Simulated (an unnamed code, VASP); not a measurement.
# AgCl in two plane-wave programs, part 2 of 2

Aim: how closely do two programs agree when they are given the same cell, functional and k mesh? The structure shown is the end of the unnamed-code relaxation below.

VASP 6.6.1 and the unnamed code.

So far: Starting point; the unnamed code: relaxation, HSE06.

## Step 3: VASP: single point, HSE06

Level of this step: HSE06; plane waves and PAW (Ag, Cl) (VASP).

The same cell, functional, mesh and smearing now go to VASP, with its own data sets.

Lines of VASP's logs that name or quote its potential files are left out.

The run reads the wave functions of an earlier VASP run, which isn't shown here.

The input, INCAR:

```
SYSTEM = AgCl
PREC = Accurate
ENCUT = 400
EDIFF = 1E-06
NELM = 100
ISMEAR = 0
SIGMA = 0.02
LREAL = .FALSE.
ALGO = Normal
LHFCALC = .TRUE.
AEXX = 0.25
GGA = PE
HFSCREEN = 0.208
LASPH = .TRUE.
NBANDS = 15
PRECFOCK = Fast
LORBIT = 11
LWAVE = .FALSE.
LCHARG = .FALSE.
KPAR = 8
ISIF = 2
```

The input, POSCAR:

```
AgCl
1.0
    0.0000000000      2.8018833511      2.8018833511
    2.8018833511      0.0000000000      2.8018833511
    2.8018833511      2.8018833511      0.0000000000
Ag Cl
1 1
Direct
    0.0000000000      0.0000000000      0.0000000000
    0.5000000000      0.5000000000      0.5000000000
```

The input, KPOINTS:

```
Automatic mesh
0
Gamma
6 6 6
0 0 0
```

Potentials, in the order of the species: Ag and Cl (PBE family, release 64).

The run is started by

```
mpirun -np 8 vasp_std
```

Numbers of over 12 decimals in the logs are rounded to 6 here.

The program printed:

```text
[banner, memory and clock lines left out]
running    8 mpi-ranks, on    1 nodes
 distrk:  each k-point on    1 cores,    8 groups
 distr:  one band on    1 cores,    1 groups

 POSCAR found type information on POSCAR AgCl
 POSCAR found :  2 types and       2 ions
|                                                                             |
|           W    W    AA    RRRRR   N    N  II  N    N   GGGG   !!!           |
|           W    W   A  A   R    R  NN   N  II  NN   N  G    G  !!!           |
|           W    W  A    A  R    R  N N  N  II  N N  N  G       !!!           |
|           W WW W  AAAAAA  RRRRR   N  N N  II  N  N N  G  GGG   !            |
|           WW  WW  A    A  R   R   N   NN  II  N   NN  G    G                |
|           W    W  A    A  R    R  N    N  II  N    N   GGGG   !!!           |
|                                                                             |
|     For optimal performance we recommend to set                             |
|       NCORE = 2 up to number-of-cores-per-socket                            |
|     NCORE specifies how many cores store one orbital (NPAR=cpu/NCORE).      |
|     This setting can greatly improve the performance of VASP for DFT.       |
|     The default, NCORE=1 might be grossly inefficient on modern             |
|     multi-core architectures or massively parallel machines. Do your        |
|     Unfortunately you need to use the default for GW and RPA                |
|     calculations (for HF NCORE is supported but not extensively tested      |
|     yet).                                                                   |
|                                                                             |

 LDA part: xc-table for (Slater+PW92), standard interpolation
 found WAVECAR, reading the header
 POSCAR, INCAR and KPOINTS ok, starting setup
 FFT: planning ... GRIDC
 FFT: planning ... GRID_SOFT
 FFT: planning ... GRID
 reading WAVECAR
 the WAVECAR file was read successfully
 initial charge from wavefunction
 entering main loop
       N       E                     dE             d eps       ncg     rms          rms(c)
DAV:   1    -0.664610825963E+01   -0.66461E+01   -0.38732E-01   487   0.712E+00    0.114E+00
DAV:   2    -0.664322363264E+01    0.28846E-02   -0.56933E-02   501   0.296E+00    0.854E-01
DAV:   3    -0.664239449522E+01    0.82914E-03   -0.73587E-03   564   0.101E+00    0.554E-01
DAV:   4    -0.664244435808E+01   -0.49863E-04   -0.48490E-04   557   0.195E-01    0.330E-01
DAV:   5    -0.664243731528E+01    0.70428E-05   -0.32691E-05   571   0.602E-02    0.194E-01
DAV:   6    -0.664243780248E+01   -0.48719E-06   -0.10912E-05   564   0.264E-02    0.117E-01
DAV:   7    -0.664243800824E+01   -0.20577E-06   -0.14609E-06   550   0.113E-02
   1 F= -.66424380E+01 E0= -.66424380E+01  d E =-.339762E-32
```

From OUTCAR (step 3):

```text
ion  position               nearest neighbor table
   1  0.000  0.000  0.000-   2 2.80   2 2.80   2 2.80   2 2.80   2 2.80   2 2.80
   2  0.500  0.500  0.500-   1 2.80   1 2.80   1 2.80   1 2.80   1 2.80   1 2.80

  LATTYP: Found a face centered cubic cell.
 ALAT       =     5.6037667022

 Subroutine GETGRP returns: Found 48 space group operations
 (whereof 48 operations were pure point group operations)

The static configuration has the point symmetry O_h .

 Found     16 irreducible k-points:

   k-points           NKPTS =     16   k-points in BZ     NKDIM =    216   number of bands    NBANDS=     15

   dimension x,y,z NGX =    28 NGY =   28 NGZ =   28
   dimension x,y,z NGXF=    56 NGYF=   56 NGZF=   56

   ENCUT  =  400.0 eV  29.40 Ry    5.42 a.u.   6.46  6.46  6.46*2*pi/ulx,y,z

   NELECT =      18.0000    total number of electrons

 k-points in reciprocal lattice and weights: Automatic mesh
   0.00000000  0.00000000  0.00000000       0.005
   0.16666667  0.00000000  0.00000000       0.037
   0.33333333  0.00000000  0.00000000       0.037
   0.50000000  0.00000000  0.00000000       0.019
   0.16666667  0.16666667  0.00000000       0.028
   0.33333333  0.16666667  0.00000000       0.111
   0.50000000  0.16666667  0.00000000       0.111
  -0.33333333  0.16666667  0.00000000       0.111
  -0.16666667  0.16666667  0.00000000       0.056
[...]
-0.33333333  0.33333333  0.16666667       0.111
  -0.33333333  0.50000000  0.16666667       0.056

  exchange ACFDT corr.  =         0.00000000  see jH, gK, PRB 81, 115126

 average (electrostatic) potential at core
       1 -67.1148       2 -87.8262

 E-fermi :   2.5653

 k-point     1 :       0.0000    0.0000    0.0000
  band No.  band energies     occupation
    ...
      5      -0.3213      2.00000
      6      -0.3213      2.00000
      7       0.3014      2.00000
      8       0.3014      2.00000
      9       0.3014      2.00000
     10       4.8043      0.00000
     11      14.8519      0.00000
     12      14.8519      0.00000
     13      14.8519      0.00000
     14      16.2513      0.00000
    ...

 k-point     2 :       0.1667    0.0000    0.0000
  band No.  band energies     occupation
    ...
      5      -0.2423      2.00000
      6      -0.2423      2.00000
      7       0.1910      2.00000
      8       1.1266      2.00000
      9       1.1266      2.00000
     10       5.9033      0.00000
     11      12.8714      0.00000
     12      14.1843      0.00000
     13      14.1843      0.00000
     14      16.0764      0.00000
    ...

 k-point     3 :       0.3333    0.0000    0.0000
  band No.  band energies     occupation
    ...
      5      -0.0752      2.00000
      6      -0.0752      2.00000
      7       0.3275      2.00000
      8       2.0263      2.00000
      9       2.0263      2.00000
     10       7.5791      0.00000
     11      11.0819      0.00000
     12      12.4573      0.00000
     13      12.4573      0.00000
     14      16.7710      0.00000
    ...

  Total       -0.1112944     -0.1112944     -0.1112944      0.0000000      0.0000000     -0.0000000
  in kB       -4.0532540     -4.0532540     -4.0532540      0.0000000      0.0000000     -0.0000000
  external PRESSURE =      -4.0532540 kB  Pullay stress =       0.0000000 kB

  energy-cutoff  :      400.00
  volume of cell :       43.99
      direct lattice vectors                 reciprocal lattice vectors
     0.000000000  2.801883351  2.801883351    -0.178451398  0.178451398  0.178451398
     2.801883351  0.000000000  2.801883351     0.178451398 -0.178451398  0.178451398
     2.801883351  2.801883351  0.000000000     0.178451398  0.178451398 -0.178451398

 POSITION                                       TOTAL-FORCE (eV/Angst)
 -----------------------------------------------------------------------------------
      0.00000      0.00000      0.00000         0.000000     -0.000000      0.000000
      2.80188      2.80188      2.80188        -0.000000      0.000000     -0.000000
 -----------------------------------------------------------------------------------
    total drift:                               -0.000002     -0.000004     -0.000004

  FREE ENERGIE OF THE ION-ELECTRON SYSTEM (eV)
  ---------------------------------------------------
  free  energy   TOTEN  =        -6.6424380082 eV

  energy  without entropy=       -6.6424380082  energy(sigma->0) =       -6.64243801

 total charge
# of ion       s       p       d       tot
------------------------------------------
    1        0.168   0.121   9.439   9.728
    2        1.592   3.509   0.000   5.101
--------------------------------------------------
tot          1.760   3.630   9.439  14.829

[... 3 further parts left out ...]
```

The run ends at a pressure of -0.41 GPa.

## Step 4: Comparison

Known differences besides the potentials themselves: exact exchange at q = 0 is treated differently, which shows on coarse meshes; VASP keeps PBE cores, the unnamed code makes them for the functional; the data sets hold 26 valence electrons in the unnamed code (on its default PAW (the set named soft_2) files) and 18 in VASP; the cutoff is 420 eV in the unnamed code and 400 eV in VASP; the unnamed code's pressure holds a Pulay correction, VASP's none; VASP takes a coarser grid for exact exchange (PRECFOCK = Fast). Total energies have different zeros and are not compared.

The two programs side by side:

```
              quantity  unnamed  VASP  difference
        pressure (GPa)   -0.01  -0.41       +0.40
gap on the k mesh (eV)   2.425  2.403      +0.022
```

A gap on the mesh is an upper bound, since the band edges may lie between its points.

## Step 5: What came out

```yaml
difference_in_gap_on_the_k_mesh_single_point_hse06: 0.022 eV
```

The difference in gap on the k mesh is 0.022 eV (single point, HSE06), within the 0.08 eV picked in this series as the mark of a large difference. The data sets hold unlike numbers of valence electrons (26 in the unnamed code and 18 in VASP), so part of the differences may come from the potentials. 1 further pair of this series is not shown here. Such differences can come from data sets, numerical settings and the points named under the comparisons, not from the functional's error against experiment.

[Lines on the potential files, build, host, timing and source positions are cut from VASP's logs without a mark.]

[Logs are printed without paths, hosts, clocks, repeated set-up lines and the standing remarks that a program may print on its own settings, such as how far it seeks lower states.]

[Hosts, paths, dates, database ids (printed as entryN), source tags and the programs' standing remarks are cut or masked in the printed files.]

[VASP runs that did not converge can be left out without a line of their own.]
